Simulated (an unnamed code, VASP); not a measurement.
**HfC in two plane-wave programs**

One calculation is typed for both programs; each brings its own data sets. How far apart do they land? The structure shown is the end of the unnamed-code relaxation below.

Calculated with the unnamed code; plane waves, with VASP 6.6.1 beside it; LDA.

## (1) Starting point

The structure is orthorhombic, space group Immm (No. 71). Conventional cell: a = 3.136 Å, b = 3.263 Å, c = 4.591 Å, α = 90.00°, β = 90.00°, γ = 90.00°. Nearest to C lie 6 Hf at 2.26 to 2.30 Å. Nearest to Hf lie 6 C at 2.26 to 2.30 Å. Farther neighbours are not listed.

## (2) the unnamed code: relaxation, LDA

The unnamed code runs on its PAW soft_1 files.

This run makes the geometry at which the two programs are then compared.

Input file input.yaml:

```yaml
crystal:
  lattice:
    - [-0.0411811306, 2.2589625505, 2.2925257084]
    - [2.2589625505, -0.0411811306, 2.2925257084]
    - [2.2177814199, 2.2177814199, 0.0]
  atoms:
    - { symbol: C, position: [0.0, 0.0, 0.0] }
    - { symbol: Hf, position: [0.5, 0.5, 0.5] }
  conventional_axes: [[0, 0, 1], [1, -1, 0], [1, 1, -1]]
kpoints:
  mp_grid: { grid: [16, 16, 16] }
hamiltonian:
  xc: lda
  pseudopotentials: { kind: paw, paw: { folder: soft_1 }, xc_functional: pbe }
scf:
  occupations: { method: methfessel_paxton, width: 0.2 }
output:
  forces: true
  stress: true
  eigenvalues: true
relax:
  adjacent_minimum: "off"
  f_tol: 0.001
  max_steps: 60
  cell: { stress_tol: 0.01, fix: [a, angles] }
```

Launch:

```bash
> dft run input.yaml --threads 4 --pin off --max-ram 10240MiB --backend cpu --events-out ev --progress --plain --runs-dir out
```

Numbers of over 12 decimals in the logs are rounded to 6 here.

What it wrote:

```text
Engine: dft, aarch64-unknown-linux-gnu
Pseudopotentials: kind: paw
Pseudopotential: C, paw, valence charge 4, recommended cutoff 420 eV (normal), soft_1/C.paw
Pseudopotential: Hf, paw, valence charge 26, recommended cutoff 420 eV (normal), soft_1/Hf.paw
Functional definition: SPW92
  exchange = slater_x
  correlation = pw_c
Crystal: 2 atoms, lattice volume = 23.389 Å³
Basis set: ecut = 420 eV, 455 PW (Γ)
Bands: 19, of which v1, the nominal top of the filled ones, is band 15 counted from 1 (14 counted from 0)
Symmetry: 8 space group operations
Space group: Immm (ITA 71), of the structure as read, at distance tolerance 2.9e-5 Å
k-points: 621 of 4096
Non-local potential: C, projectors of the file, l = 0: 2, l = 1: 2, l = 2: 1
Non-local potential: Hf, projectors of the file, l = 0: 3, l = 1: 2, l = 2: 2, l = 3: 3
PAW form: soft (Blöchl's): semilocal exchange-correlation on the pseudo side does not see the compensation charge
PAW frozen core: C, regenerated for the run's functional, and the local potential with it (the file was generated under x = pbe(κ = 0.804, μ = 0.219515), c = pbe(β = 0.066725))
PAW frozen core: Hf, regenerated for the run's functional, and the local potential with it (the file was generated under x = pbe(κ = 0.804, μ = 0.219515), c = pbe(β = 0.066725))
PAW one-centre angular grid: C, 110 points (default); XC on 64 Gauss nodes
PAW one-centre angular grid: Hf, 590 points (default); XC on 64 Gauss nodes
Initial density: superposition of atomic densities (chi_scale 0.1, normalization cell, long waves kept (reshape's long-wave potential 0.00 eV rms))
Initial wavefunctions: pseudopotential atomic-orbital guess
Functional: x = slater, c = lda
SCF iter   1: F=—  HF=-15723.134635 eV  |F-HF|=—  |Δ(HF+E_count)|=         —  Δρ=9.38e-2  dr2=2.72e0  ethr=3.10e-3  ⟨swp⟩=4.9  Hψ=52459  notcnv=0
preconditioner: auto → Kerker (q_TF=auto, 2.844 Å⁻¹)  [metal: Δε(μ)=0.008 eV  Ē_g=17.792 eV  σ=0.200 eV  W_gap=0.03  n_scr=14 (ndim 8)  ℏωp=40.6 eV  f_vac=0.000  D(μ)=0.19/eV (n_scr^D=0)]
SCF iter   2: F=—  HF=-15722.548198 eV  |F-HF|=—  |Δ(HF+E_count)|=   5.86e-1  S|Δr|=    0.00e0  Δρ=3.34e-2  dr2=2.64e-1  ethr=3.10e-3  ⟨swp⟩=2.1  Hψ=20454  notcnv=0  defer=1
SCF iter   3: F=—  HF=-15722.485925 eV  |F-HF|=—  |Δ(HF+E_count)|=   6.23e-2  S|Δr|=    0.00e0  Δρ=1.36e-2  dr2=2.60e-2  ethr=8.80e-4  ⟨swp⟩=2.0  Hψ=21596  notcnv=0
SCF iter   4: F=—  HF=-15722.480404 eV  |F-HF|=—  |Δ(HF+E_count)|=   5.52e-3  S|Δr|=    0.00e0  Δρ=7.59e-3  dr2=6.49e-3  ethr=8.66e-5  ⟨swp⟩=2.1  Hψ=21020  notcnv=0
SCF iter   5: F=—  HF=-15722.479723 eV  |F-HF|=—  |Δ(HF+E_count)|=   6.81e-4  S|Δr|=    0.00e0  Δρ=1.47e-3  dr2=2.88e-4  ethr=2.16e-5  ⟨swp⟩=2.0  Hψ=18358  notcnv=0
SCF iter   6: F=—  HF=-15722.479615 eV  |F-HF|=—  |Δ(HF+E_count)|=   1.08e-4  S|Δr|=    0.00e0  Δρ=2.85e-4  dr2=1.99e-5  ethr=9.58e-7  ⟨swp⟩=2.6  Hψ=22212  notcnv=0
SCF iter   7: F=—  HF=-15722.479616 eV  |F-HF|=—  |Δ(HF+E_count)|=   7.87e-7  S|Δr|=    0.00e0  Δρ=8.19e-5  dr2=1.14e-6  ethr=6.64e-8  ⟨swp⟩=2.3  Hψ=21882  notcnv=0
SCF iter   8: F=-15722.479616 eV  HF=-15722.479616 eV  |F-HF|=2.96e-10  |Δ(HF+E_count)|=   1.21e-7  S|Δr|=    0.00e0  Δρ=1.38e-5  dr2=2.69e-8  ethr=3.33e-10  ⟨swp⟩=8.2  Hψ=73102  notcnv=0
SCF 1 converged in 8 iterations: F = -15722.479616 eV  dr2 = 2.69e-8
  greatest PAW one-centre occupation: 0.998 electrons in one spin orbital (limit 2), on the Hf atom at site 1 (counted from 0), in its partial waves of l = 3
relax step   1: F+E_penalty+E_count = -15722.47961631 eV  Δ(F+E_penalty+E_count) = +0.000e0 eV  max|allowed force component| = 2.603e-29 eV/Å  Δτ_max = 0.0000 Å  P = +6.055 GPa  Ω = 23.389 Å³  fix = [a, alpha, beta, gamma]  reactions: a +15.192 GPa  (8 SCF iters, dr2 threshold 1.00e-7 eV, accepted)
[...]
relax step   2: F+E_penalty+E_count = -15722.47957824 eV  Δ(F+E_penalty+E_count) = +3.807e-5 eV  max|allowed force component| = 1.166e-28 eV/Å  Δτ_max = 0.0000 Å  P = +3.867 GPa  Ω = 23.571 Å³  energy of the carried Pulay correction = -2.749e-4 eV  fix = [a, alpha, beta, gamma]  reactions: a +13.810 GPa  (5 SCF iters, dr2 threshold 2.00e-7 eV, accepted)
[...]
relax step   3: F+E_penalty+E_count = -15722.47999622 eV  Δ(F+E_penalty+E_count) = -4.180e-4 eV  max|allowed force component| = 1.972e-31 eV/Å  Δτ_max = 0.0000 Å  P = +4.791 GPa  Ω = 23.493 Å³  energy of the carried Pulay correction = -1.578e-4 eV  fix = [a, alpha, beta, gamma]  reactions: a +14.390 GPa  (5 SCF iters, dr2 threshold 2.00e-7 eV, accepted)
[...]
relax step   4: F+E_penalty+E_count = -15722.48016324 eV  Δ(F+E_penalty+E_count) = -1.670e-4 eV  max|allowed force component| = 6.508e-30 eV/Å  Δτ_max = 0.0000 Å  P = +4.798 GPa  Ω = 23.493 Å³  fix = [a, alpha, beta, gamma]  reactions: a +14.394 GPa  stress off target by 3.46e-3 GPa on what of the cell is left free  SCF on the basis re-selected at this cell (its energy is not comparable with the rows above)  (7 SCF iters)
basis re-selected at this cell: Δ(F+E_penalty+E_count) = -1.670e-4 eV, ΔP = +0.008 GPa vs the last step (what re-selecting the basis moved, of the pressure what is left beyond the Pulay correction that the steps carried, after the strain that the cell walked since its last selection, with what the two solves' SCF thresholds leave and, on support functions, any second-order correction that the steps lacked; it is no m [...]
SCF converged after 7 iterations
Stability not checked: this state was not tested for a lower state beside it, because cold or Methfessel-Paxton smearing, or corrected tetrahedra, fill the levels in a way that the test cannot read (fill_not_monotonic; see scf.lower_state_search)
Free energy (F): -15722.480163 eV
Harris-Foulkes:  -15722.480163 eV  (|F-HF|=3.64e-12)
Internal energy: -15722.479959 eV  (E = F + TS)
E sigma→0 (E₀):  -15722.480112 eV
Entropy (-TS):   -0.000204 eV (-0.102 meV/atom)
Fermi energy:    19.652382 eV
--- Per-component energies (eV) ---
  E_band       = 101.766569
  E_kinetic    = 498.749681
  E_local      = -6055.328141  (includes V_loc(G=0)·N_el)
  E_nonlocal   = 99.655234
  E_hartree    = 2977.183770
  E_xc         = -313.454703
  E_vxc        = -315.862405  (∫ρ·V_xc dr)
  E_paw        = -7549.016079  (= ΣΔE_a)
  E_vpaw       = -79.815432  (= ΣTr[D̂ρ^β])
  E_aug_tail   = 0.000121  (compensation charges beyond the density's cutoff)
  E_ewald      = -5382.789762
  E_core_change = 2.519920  (= ΣΔE_core)
  E_smearing   = -0.000204  (= −TS)
  E_closure    = 0.000000  (closes the sum)
  Σ components = -15722.480163   (vs F -15722.480163, Δ=0.00e0)
--- Forces (eV/Å), atoms counted from 1 ---
  atom   1  C      0.00000000     0.00000000    -0.00000000
  atom   2  Hf     0.00000000     0.00000000     0.00000000
  max |Σ_I F_I| component: 1.22e-29 eV/Å
--- Stress (GPa, compression-positive) ---
        7.198577       7.195122       0.000000
        7.195122       7.198577      -0.000000
       -0.000000      -0.000000      -0.001902
  P = ⅓ Tr σ = 4.7984 GPa (47.984 kbar)
--- Band table (eV; the first three rows and the last of 621) ---
  k-point 0: bands = [... 11 lower, 8.9017, 20.6688, 20.6725, 20.6956, 20.7682, 20.9316, 21.2926, 23.0214]
  k-point 1: bands = [... 11 lower, 8.9005, 20.0288, 20.0384, 20.1856, 20.9597, 21.1477, 21.7053, 23.5942]
  k-point 2: bands = [... 11 lower, 8.9007, 18.9585, 19.1549, 19.3149, 21.3048, 21.5122, 22.0905, 24.7603]
  k-point 620: bands = [... 11 lower, 9.0273, 17.0456, 17.5585, 19.5524, 19.9463, 25.2437, 26.7560, 26.7686]
--- Relaxed structure (3 steps of the walk, 3 accepted, 1 SCFs on fresh bases) ---
  F+E_penalty+E_count = -15722.48016324 eV   max|allowed force component| = 6.508e-30 eV/Å   (the final SCF, on the basis selected at the relaxed cell)
  cell:  # Å, volume = 23.4935 Å³
    - [-0.044861, 2.262642, 2.295389]
    - [2.262642, -0.044861, 2.295389]
    - [2.2177814199, 2.2177814199, 0.0]
  atoms:
    - { symbol: C, position: [0, 0, 0] }
    - { symbol: Hf, position: [0.5, 0.5, 0.5] }
```

Wall time 20 s (4 threads of Arm Neoverse V1, shared host); peak memory 0.56 GiB.

Reading the cycles: dr2 is the Hartree energy of the density residual (eV), the measure of convergence; HF is the Harris–Foulkes estimate of the energy, which meets the free energy F at convergence.

## (3) VASP: single point, LDA, pair 1

The same cell, functional (in two slightly different forms), mesh and smearing now go to VASP, with its own data sets.

Lines of VASP's logs that name or quote its potential files are left out.

Input file INCAR:

```
SYSTEM = HfC
PREC = Accurate
ENCUT = 600
EDIFF = 1E-06
NELM = 120
ISMEAR = 1
SIGMA = 0.2
LREAL = .FALSE.
ALGO = Normal
GGA = PW92
NBANDS = 13
LASPH = .TRUE.
LORBIT = 11
LWAVE = .FALSE.
LCHARG = .FALSE.
ISIF = 2
GGA_COMPAT = .FALSE.
KPAR = 2
```

Input file POSCAR:

```
HfC
1.0
   -0.0448610601      2.2626424800      2.2953894384
    2.2626424800     -0.0448610601      2.2953894384
    2.2177814199      2.2177814199      0.0000000000
C Hf
1 1
Direct
    0.0000000000      0.0000000000      0.0000000000
    0.5000000000      0.5000000000      0.5000000000
```

Input file KPOINTS:

```
Automatic mesh
0
Gamma
16 16 16
0 0 0
```

PAW data sets: C and Hf_pv (LDA family, release 64).

Launch:

```bash
> mpirun -np 2 vasp_std
```

What it wrote:

```text
[banner, memory and clock lines left out]
running    2 mpi-ranks, on    1 nodes
 distrk:  each k-point on    1 cores,    2 groups
 distr:  one band on    1 cores,    1 groups

 POSCAR found type information on POSCAR C Hf
 POSCAR found :  2 types and       2 ions
|                                                                             |
|               ----> ADVICE to this user running VASP <----                  |
|                                                                             |
|     You enforced a specific xc type in the INCAR file but a different       |
|     [... a line on the potential file left out ...]
|     I HOPE YOU KNOW WHAT YOU ARE DOING!                                     |
|                                                                             |

 LDA part: xc-table for (Slater(with rela. corr.)+PW92), standard interpolation
 POSCAR, INCAR and KPOINTS ok, starting setup
 FFT: planning ... GRIDC
 FFT: planning ... GRID_SOFT
 FFT: planning ... GRID
 WAVECAR not read
 entering main loop
       N       E                     dE             d eps       ncg     rms          rms(c)
DAV:   1     0.247691949662E+02    0.24769E+02   -0.86784E+03 16162   0.119E+03
DAV:   2    -0.242671488036E+02   -0.49036E+02   -0.45835E+02 20322   0.224E+02
DAV:   3    -0.259788328865E+02   -0.17117E+01   -0.17018E+01 20267   0.299E+01
DAV:   4    -0.259881473886E+02   -0.93145E-02   -0.93131E-02 18014   0.260E+00
DAV:   5    -0.259882112738E+02   -0.63885E-04   -0.63884E-04 20453   0.197E-01    0.654E+01
DAV:   6    -0.229485091538E+02    0.30397E+01   -0.13690E+01 18646   0.198E+01    0.460E+01
DAV:   7    -0.228821160359E+02    0.66393E-01   -0.58914E-01 18856   0.545E+00    0.252E+01
DAV:   8    -0.228670060173E+02    0.15110E-01   -0.50973E-02 19876   0.177E+00    0.512E+00
DAV:   9    -0.228624450500E+02    0.45610E-02   -0.22334E-02 19316   0.794E-01    0.182E+00
DAV:  10    -0.228620120775E+02    0.43297E-03   -0.15963E-03 19605   0.294E-01    0.577E-02
DAV:  11    -0.228620116652E+02    0.41234E-06   -0.69500E-05 19496   0.749E-02    0.630E-02
DAV:  12    -0.228620113627E+02    0.30245E-06   -0.14610E-06 15210   0.106E-02
   1 F= -.22862011E+02 E0= -.22861952E+02  d E =-.176921E-03
```

From OUTCAR (step 3):

```text
ion  position               nearest neighbor table
   1  0.000  0.000  0.000-   2 2.26   2 2.26   2 2.26   2 2.26   2 2.30   2 2.30
   2  0.500  0.500  0.500-   1 2.26   1 2.26   1 2.26   1 2.26   1 2.30   1 2.30

  LATTYP: Found a body centered orthorhombic cell.
 ALAT       =     3.1364165624
 B/A-ratio  =     1.0404557994
 C/A-ratio  =     1.4637018985

 Subroutine GETGRP returns: Found  8 space group operations
 (whereof  8 operations were pure point group operations)

The static configuration has the point symmetry D_2h.

 Found    621 irreducible k-points:

   k-points           NKPTS =    621   k-points in BZ     NKDIM =    621   number of bands    NBANDS=     13

   dimension x,y,z NGX =    28 NGY =   28 NGZ =   28
   dimension x,y,z NGXF=    56 NGYF=   56 NGZF=   56

   ENCUT  =  600.0 eV  44.10 Ry    6.64 a.u.   6.44  6.44  6.26*2*pi/ulx,y,z

   NELECT =      14.0000    total number of electrons

 k-points in reciprocal lattice and weights: Automatic mesh
   0.00000000  0.00000000  0.00000000       0.000
   0.06250000 -0.00000000  0.00000000       0.001
   0.12500000 -0.00000000  0.00000000       0.001
   0.18750000  0.00000000  0.00000000       0.001
   0.25000000 -0.00000000  0.00000000       0.001
   0.31250000 -0.00000000  0.00000000       0.001
   0.37500000  0.00000000  0.00000000       0.001
   0.43750000  0.00000000  0.00000000       0.001
   0.50000000 -0.00000000  0.00000000       0.000
[...]
0.25000000  0.25000000  0.50000000       0.000
  -0.25000000  0.25000000  0.50000000       0.000

 average (electrostatic) potential at core
       1 -51.3206       2 -34.8774

 E-fermi :   6.3948

 k-point     1 :       0.0000    0.0000    0.0000
  band No.  band energies     occupation
      1     -22.7128      2.00000
      2     -22.7033      2.00000
      3     -22.6608      2.00000
      4      -6.0859      2.00000
      5       7.3596     -0.00000
      6       7.3884     -0.00000
      7       7.4630     -0.00000
      8       7.5592     -0.00000
      9       7.6278     -0.00000
    ...

 k-point     2 :       0.0625   -0.0000    0.0000
  band No.  band energies     occupation
      1     -22.7454      2.00000
      2     -22.7090      2.00000
      3     -22.6639      2.00000
      4      -5.9767      2.00000
      5       6.4748      0.37977
      6       6.7549     -0.02882
      7       7.0992     -0.00001
      8       7.8435     -0.00000
      9       8.1888     -0.00000
    ...

 k-point     3 :       0.1250   -0.0000    0.0000
  band No.  band energies     occupation
    ...
      3     -22.6727      2.00000
      4      -5.6592      2.00000
      5       5.3959      2.00000
      6       5.9087      2.00314
      7       6.2599      1.90158
      8       8.2080     -0.00000
      9       8.6382     -0.00000
     10       8.7239     -0.00000
     11      11.4593      0.00000
     12      11.7135      0.00000
    ...

  Total        1.1170202      1.1170202      0.0386777      1.0520651      0.0000000      0.0000000
  in kB       76.1770418     76.1770418      2.6376924     71.7473217      0.0000000      0.0000000
  external PRESSURE =      51.6639253 kB  Pullay stress =       0.0000000 kB

  energy-cutoff  :      600.00
  volume of cell :       23.49
      direct lattice vectors                 reciprocal lattice vectors
    -0.044861060  2.262642480  2.295389438    -0.216684391  0.216684391  0.217827961
     2.262642480 -0.044861060  2.295389438     0.216684391 -0.216684391  0.217827961
     2.217781420  2.217781420  0.000000000     0.225450532  0.225450532 -0.217827961

 POSITION                                       TOTAL-FORCE (eV/Angst)
 -----------------------------------------------------------------------------------
      0.00000      0.00000      0.00000         0.000000      0.000000     -0.000000
      2.21778      2.21778      2.29539         0.000000      0.000000      0.000000
 -----------------------------------------------------------------------------------
    total drift:                                0.000000      0.000000      0.000000

  FREE ENERGIE OF THE ION-ELECTRON SYSTEM (eV)
  ---------------------------------------------------
  free  energy   TOTEN  =       -22.8620113627 eV

  energy  without entropy=      -22.8618344412  energy(sigma->0) =      -22.86195239

 total charge
# of ion       s       p       d       tot
------------------------------------------
    1        0.873   1.549   0.000   2.422
    2        0.331   6.707   1.817   8.856
--------------------------------------------------
tot          1.204   8.257   1.817  11.278

[... 3 further parts left out ...]
```

Harder data sets than Hf_pv exist (the GW ones), and pressures, volumes and forces can shift noticeably with them.

## (4) Differences

Known differences besides the potentials themselves: the data sets hold 30 valence electrons in the unnamed code (on its PAW soft_1 files) and 14 in VASP; the cutoff is 420 eV in the unnamed code and 600 eV in VASP; VASP's log shows a relativistic correction to its local exchange, the unnamed code's none; the unnamed code's pressure holds a Pulay correction, VASP's none. Total energies have different zeros and are not compared.

The two programs side by side:

```csv
quantity,unnamed code,VASP,difference
pressure (GPa),4.80,5.17,-0.37
```

## (5) the unnamed code: relaxation, LDA

This run makes the geometry at which the two programs are then compared. The cell compared in this pair holds 24.47 Å³, against 23.49 Å³ for the pair before.

The structure compared here is the end of the unnamed-code relaxation.

input.yaml: that of step 2 with these lines changed.

```diff
@@ -2,5 +2,5 @@
   lattice:
-    - [-0.0411811306, 2.2589625505, 2.2925257084]
-    - [2.2589625505, -0.0411811306, 2.2925257084]
-    - [2.2177814199, 2.2177814199, 0.0]
+    - [0.0547030863, 2.3231244156, 2.2770886185]
+    - [2.3231244156, 0.0547030863, 2.2770886185]
+    - [2.3778275019, 2.3778275019, 0.0]
   atoms:
```

Launch:

```bash
> dft run input.yaml --threads 4 --pin off --max-ram 10240MiB --backend cpu --events-out ev --progress --plain --runs-dir out
```

What it wrote:

```text
[...]
Crystal: 2 atoms, lattice volume = 24.565 Å³
Basis set: ecut = 420 eV, 495 PW (Γ)
Bands: 19, of which v1, the nominal top of the filled ones, is band 15 counted from 1 (14 counted from 0)
Symmetry: 8 space group operations
[...]
k-points: 621 of 4096
[...]
k-point 620: bands = [... 11 lower, 8.3982, 16.4006, 16.7907, 18.4431, 18.9402, 24.1690, 25.5498, 25.6074]
--- Relaxed structure (5 steps of the walk, 4 accepted, 1 SCFs on fresh bases) ---
[...]
cell:  # Å, volume = 24.4736 Å³
    - [0.057362, 2.320465, 2.273958]
    - [2.320465, 0.057362, 2.273958]
    - [2.3778275019, 2.3778275019, 0.0]
  atoms:
    - { symbol: C, position: [0, 0, 0] }
    - { symbol: Hf, position: [0.500000, 0.500000, 0.500000] }
[key lines of the parts left out:]
SCF converged after 6 iterations
Free energy (F): -15722.460717 eV
Fermi energy:    18.808194 eV
P = ⅓ Tr σ = -5.6727 GPa (-56.727 kbar)
```

It took 26 s on 4 threads of Arm Neoverse V1, shared host; peak memory 0.58 GiB.

(Continued in part 2 of 2.)

[Lines on the potential files, build, host, timing and source positions are cut from VASP's logs without a mark.]

[Logs are printed without paths, hosts, clocks, repeated set-up lines and the standing remarks that a program may print on its own settings, such as how far it seeks lower states.]

[Hosts, paths, dates, database ids (printed as entryN), source tags and the programs' standing remarks are cut or masked in the printed files.]

[VASP runs that did not converge can be left out without a line of their own.]
